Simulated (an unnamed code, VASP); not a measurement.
# RbAu: VASP beside the unnamed code

Aim: how closely do two programs agree when they are given the same cell, functional and k mesh? The cell comes out of the VASP series on this material, whose earlier steps may have relaxed, scaled or displaced it; both programs get it as it stands.

Main program and level: unnamed code; plane waves, with VASP 6.6.1 beside it; relaxation of cell and atoms at r2SCAN with rVV10.

### Step 1. The structure

Symmetry: Pm-3m, No. 221, cubic system. The conventional cell has a = 4.040 Å, b = 4.040 Å, c = 4.040 Å, α = 90.00°, β = 90.00°, γ = 90.00°. Nearest to Au lie 8 Rb at 3.50 Å. Rb has 8 Au at 3.50 Å nearest. Farther neighbours are not listed.

Structure file:

```xyz
2
Lattice="4.0401 0.0000 0.0000 0.0000 4.0401 0.0000 0.0000 0.0000 4.0401" Properties=species:S:1:pos:R:3 pbc="T T T"
Au    0.0000    0.0000    0.0000
Rb    2.0201    2.0201    2.0201
```

### Step 2. VASP: relaxation of cell and atoms, r2SCAN with rVV10

The relaxed volume is the usual yardstick between codes: its relative difference is about their pressure difference at one cell divided by the bulk modulus.

Lines of VASP's logs that name or quote its potential files are left out.

The input, INCAR:

```
SYSTEM = RbAu
PREC = Accurate
ENCUT = 450
EDIFF = 1E-06
NELM = 100
ISMEAR = 1
SIGMA = 0.15
LREAL = .FALSE.
ALGO = Normal
METAGGA = R2SCAN
LUSE_VDW = .TRUE.
IVDW_NL = 2
BPARAM = 11.95
CPARAM = 0.0093
LASPH = .TRUE.
NBANDS = 16
LORBIT = 11
LWAVE = .FALSE.
LCHARG = .FALSE.
KPAR = 4
IBRION = 2
NSW = 50
ISIF = 3
EDIFFG = -0.006
```

The input, POSCAR:

```
RbAu
1.0
    4.0401212265      0.0000000000      0.0000000000
    0.0000000000      4.0401212265      0.0000000000
    0.0000000000      0.0000000000      4.0401212265
Au Rb
1 1
Direct
    0.0000000000      0.0000000000      0.0000000000
    0.5000000000      0.5000000000      0.5000000000
```

The input, KPOINTS:

```
Automatic mesh
0
Gamma
12 12 12
0 0 0
```

PAW data sets: Au and Rb_sv (PBE family, release 64).

Launch:

```console
mpirun -np 4 vasp_std
```

Numbers of over 12 decimals in the logs are rounded to 6 here.

The program printed:

```text
[banner, memory and clock lines left out]
running    4 mpi-ranks, on    1 nodes
 distrk:  each k-point on    1 cores,    4 groups
 distr:  one band on    1 cores,    1 groups

 POSCAR found type information on POSCAR AuRb
 POSCAR found :  2 types and       2 ions
|                                                                             |
|               ----> ADVICE to this user running VASP <----                  |
|                                                                             |
|     You have switched on vdW-DFT.                                           |
|     This routine was written and supplied by Jiri Klimes. We recommend      |
|     that you carefully read and cite the following publications:            |
|       J. Klimes, D.R. Bowler, A. Michelides                                 |
|          J. Phys.: Cond Matt. 22 022201 (2010)                              |
|       J. Klimes, D.R. Bowler, A. Michelides                                 |
|          Phys. Rev. B. 83, 195131 (2011)                                    |
|     and references therein.                                                 |
|                                                                             |

|                                                                             |
|               ----> ADVICE to this user running VASP <----                  |
|                                                                             |
|     You enforced a specific xc type in the INCAR file but a different       |
|     [... a line on the potential file left out ...]
|     I HOPE YOU KNOW WHAT YOU ARE DOING!                                     |
|                                                                             |

 LDA part: xc-table for (None), standard interpolation
 POSCAR, INCAR and KPOINTS ok, starting setup
 FFT: planning ... GRIDC
 FFT: planning ... GRID_SOFT
 FFT: planning ... GRID
 WAVECAR not read
 entering main loop
       N       E                     dE             d eps       ncg     rms          rms(c)
Total rVV10 correction in eV:      0.5758310    22.0037345
Total rVV10 correction in eV:      0.5758310    22.0037345
Total rVV10 correction in eV:      0.5758310    22.0037345
Total rVV10 correction in eV:      0.5758310    22.0037345
DAV:   1     0.268242721321E+02    0.26824E+02   -0.88749E+03  2808   0.994E+02
DAV:   2    -0.676838444807E+02   -0.94508E+02   -0.89271E+02  3656   0.211E+02
DAV:   3    -0.716030457488E+02   -0.39192E+01   -0.39057E+01  4216   0.392E+01
DAV:   4    -0.716649757269E+02   -0.61930E-01   -0.61918E-01  3688   0.354E+00
DAV:   5    -0.716659569479E+02   -0.98122E-03   -0.98120E-03  3712   0.357E-01    0.467E+00
Total rVV10 correction in eV:      0.5699276    22.0037336
Total rVV10 correction in eV:      0.5699276    22.0037336
Total rVV10 correction in eV:      0.5699276    22.0037336
Total rVV10 correction in eV:      0.5699276    22.0037336
DAV:   6    -0.646271177174E+02    0.70388E+01   -0.40376E+00  3672   0.148E+01    0.288E+00
Total rVV10 correction in eV:      0.5754936    22.0037336
Total rVV10 correction in eV:      0.5754936    22.0037336
Total rVV10 correction in eV:      0.5754936    22.0037336
Total rVV10 correction in eV:      0.5754936    22.0037336
DAV:   7    -0.645572061024E+02    0.69912E-01   -0.17455E-01  3352   0.318E+00    0.145E+00
Total rVV10 correction in eV:      0.5865028    22.0037336
Total rVV10 correction in eV:      0.5865028    22.0037336
Total rVV10 correction in eV:      0.5865028    22.0037336
Total rVV10 correction in eV:      0.5865028    22.0037336
DAV:   8    -0.645521587731E+02    0.50473E-02   -0.27036E-01  3536   0.338E+00    0.992E-01
Total rVV10 correction in eV:      0.5862743    22.0037336
Total rVV10 correction in eV:      0.5862743    22.0037336
Total rVV10 correction in eV:      0.5862743    22.0037336
Total rVV10 correction in eV:      0.5862743    22.0037336
DAV:   9    -0.645424107078E+02    0.97481E-02   -0.33010E-02  2832   0.132E+00    0.249E-01
Total rVV10 correction in eV:      0.5857431    22.0037336
Total rVV10 correction in eV:      0.5857431    22.0037336
Total rVV10 correction in eV:      0.5857431    22.0037336
Total rVV10 correction in eV:      0.5857431    22.0037336
DAV:  10    -0.645420164093E+02    0.39430E-03   -0.98102E-03  3384   0.679E-01    0.146E-01
Total rVV10 correction in eV:      0.5863446    22.0037336
Total rVV10 correction in eV:      0.5863446    22.0037336
Total rVV10 correction in eV:      0.5863446    22.0037336
Total rVV10 correction in eV:      0.5863446    22.0037336
DAV:  11    -0.645419680067E+02    0.48403E-04   -0.13186E-03  3048   0.243E-01    0.154E-02
Total rVV10 correction in eV:      0.5862113    22.0037336
Total rVV10 correction in eV:      0.5862113    22.0037336
Total rVV10 correction in eV:      0.5862113    22.0037336
Total rVV10 correction in eV:      0.5862113    22.0037336
DAV:  12    -0.645419690675E+02   -0.10608E-05   -0.86526E-05  3240   0.718E-02    0.207E-02
Total rVV10 correction in eV:      0.5862471    22.0037336
Total rVV10 correction in eV:      0.5862471    22.0037336
Total rVV10 correction in eV:      0.5862471    22.0037336
Total rVV10 correction in eV:      0.5862471    22.0037336
DAV:  13    -0.645419647686E+02    0.42989E-05   -0.13004E-05  3504   0.253E-02    0.519E-03
Total rVV10 correction in eV:      0.5862532    22.0037336
Total rVV10 correction in eV:      0.5862532    22.0037336
Total rVV10 correction in eV:      0.5862532    22.0037336
Total rVV10 correction in eV:      0.5862532    22.0037336
DAV:  14    -0.645419645720E+02    0.19659E-06   -0.14426E-06  2176   0.824E-03
Total rVV10 correction in eV:      0.5862549    22.0037336
Total rVV10 correction in eV:      0.5862549    22.0037336
Total rVV10 correction in eV:      0.5862549    22.0037336
Total rVV10 correction in eV:      0.5862549    22.0037336
Total rVV10 correction in eV:      0.5862526    22.0037336
Total rVV10 correction in eV:      0.5862526    22.0037336
Total rVV10 correction in eV:      0.5862526    22.0037336
Total rVV10 correction in eV:      0.5862526    22.0037336
   1 F= -.64541965E+02 E0= -.64542005E+02  d E =-.645420E+02
 curvature:   0.00 expect dE= 0.000E+00 dE for cont linesearch  0.000E+00
 trial: gam= 0.00000 g(F)=  0.000E+00 g(S)=  0.472E-05 ort = 0.000E+00 (trialstep = 0.100E+01)
 search vector abs. value=  0.472E-05
 reached required accuracy - stopping structural energy minimisation
```

Hardware: 4 MPI ranks of AMD EPYC 9R14 (Zen 4), shared host.

From OUTCAR (step 2):

```text
ion  position               nearest neighbor table
   1  0.000  0.000  0.000-   2 3.50   2 3.50   2 3.50   2 3.50   2 3.50   2 3.50   2 3.50   2 3.50

  LATTYP: Found a simple cubic cell.
 ALAT       =     4.0401212265

 Subroutine GETGRP returns: Found 48 space group operations
 (whereof 48 operations were pure point group operations)

The static configuration has the point symmetry O_h .

 Found     84 irreducible k-points:

   k-points           NKPTS =     84   k-points in BZ     NKDIM =     84   number of bands    NBANDS=     16

   dimension x,y,z NGX =    28 NGY =   28 NGZ =   28
   dimension x,y,z NGXF=    56 NGYF=   56 NGZF=   56

   ENCUT  =  450.0 eV  33.07 Ry    5.75 a.u.   6.99  6.99  6.99*2*pi/ulx,y,z

   NELECT =      20.0000    total number of electrons

 k-points in reciprocal lattice and weights: Automatic mesh
   0.00000000  0.00000000  0.00000000       0.001
   0.08333333  0.00000000  0.00000000       0.003
   0.16666667  0.00000000  0.00000000       0.003
   0.25000000  0.00000000  0.00000000       0.003
   0.33333333  0.00000000  0.00000000       0.003
   0.41666667  0.00000000  0.00000000       0.003
   0.50000000  0.00000000  0.00000000       0.002
   0.08333333  0.08333333  0.00000000       0.007
   0.16666667  0.08333333  0.00000000       0.014
[...]
0.50000000  0.50000000  0.41666667       0.003
   0.50000000  0.50000000  0.50000000       0.001

 average (electrostatic) potential at core
       1 -75.4618       2 -41.6812

 E-fermi :   2.4024

 k-point     1 :       0.0000    0.0000    0.0000
  band No.  band energies     occupation
    ...
      6      -1.2410      2.00000
      7      -1.2410      2.00000
      8      -0.6829      2.00000
      9      -0.6829      2.00000
     10      -0.6829      2.00000
     11       7.0628      0.00000
     12       7.0628      0.00000
     13       8.8997      0.00000
     14       8.8997      0.00000
     15       8.8997      0.00000
    ...

 k-point     2 :       0.0833    0.0000    0.0000
  band No.  band energies     occupation
    ...
      6      -1.2337      2.00000
      7      -1.2087      2.00000
      8      -0.6874      2.00000
      9      -0.6874      2.00000
     10      -0.6802      2.00000
     11       6.8443      0.00000
     12       7.0572      0.00000
     13       8.7350      0.00000
     14       8.7401      0.00000
     15       8.7401      0.00000
    ...

 k-point     3 :       0.1667    0.0000    0.0000
  band No.  band energies     occupation
    ...
      6      -1.2136      2.00000
      7      -1.1111      2.00000
      8      -0.6997      2.00000
      9      -0.6997      2.00000
     10      -0.6730      2.00000
     11       6.0744      0.00000
     12       7.0412      0.00000
     13       8.3725      0.00000
     14       8.3725      0.00000
     15       8.8313      0.00000
    ...

  Total        0.0080777      0.0080777      0.0080777      0.0000000      0.0000000      0.0000000
  in kB        0.1962536      0.1962536      0.1962536      0.0000000      0.0000000      0.0000000
  external PRESSURE =       0.1962536 kB  Pullay stress =       0.0000000 kB

  energy-cutoff  :      450.00
  volume of cell :       65.95
      direct lattice vectors                 reciprocal lattice vectors
     4.040121227  0.000000000  0.000000000     0.247517325  0.000000000  0.000000000
     0.000000000  4.040121227  0.000000000     0.000000000  0.247517325  0.000000000
     0.000000000  0.000000000  4.040121227     0.000000000  0.000000000  0.247517325

 POSITION                                       TOTAL-FORCE (eV/Angst)
 -----------------------------------------------------------------------------------
      0.00000      0.00000      0.00000         0.000000      0.000000      0.000000
      2.02006      2.02006      2.02006         0.000000      0.000000      0.000000
 -----------------------------------------------------------------------------------
    total drift:                                0.000000      0.000000      0.000000

  FREE ENERGIE OF THE ION-ELECTRON SYSTEM (eV)
  ---------------------------------------------------
  free  energy   TOTEN  =       -64.5419645720 eV

  energy  without entropy=      -64.5420869444  energy(sigma->0) =      -64.54200536

 reached required accuracy - stopping structural energy minimisation

 total charge
# of ion       s       p       d       tot
------------------------------------------
    1        0.842   0.023   8.824   9.689
    2        1.947   5.390   0.035   7.373
--------------------------------------------------
tot          2.789   5.413   8.859  17.061

[... 3 further parts left out ...]
```

CONTCAR:

```
RbAu
   1.00000000000000
     4.0401212265000002    0.0000000000000000    0.0000000000000000
     0.0000000000000000    4.0401212265000002    0.0000000000000000
     0.0000000000000000    0.0000000000000000    4.0401212265000002
  Au              Rb
     1     1
Direct
     0.0000000000000000    0.0000000000000000    0.0000000000000000
     0.5000000000000000    0.5000000000000000    0.5000000000000000
```

Methfessel-Paxton smearing is not meant for a cell with a gap.

[end of part 1 of 2]

[Lines on the potential files, build, host, timing and source positions are cut from VASP's logs without a mark.]

[Logs are printed without paths, hosts, clocks, repeated set-up lines and the standing remarks that a program may print on its own settings, such as how far it seeks lower states.]

[Hosts, paths, dates, database ids (printed as entryN), source tags and the programs' standing remarks are cut or masked in the printed files.]
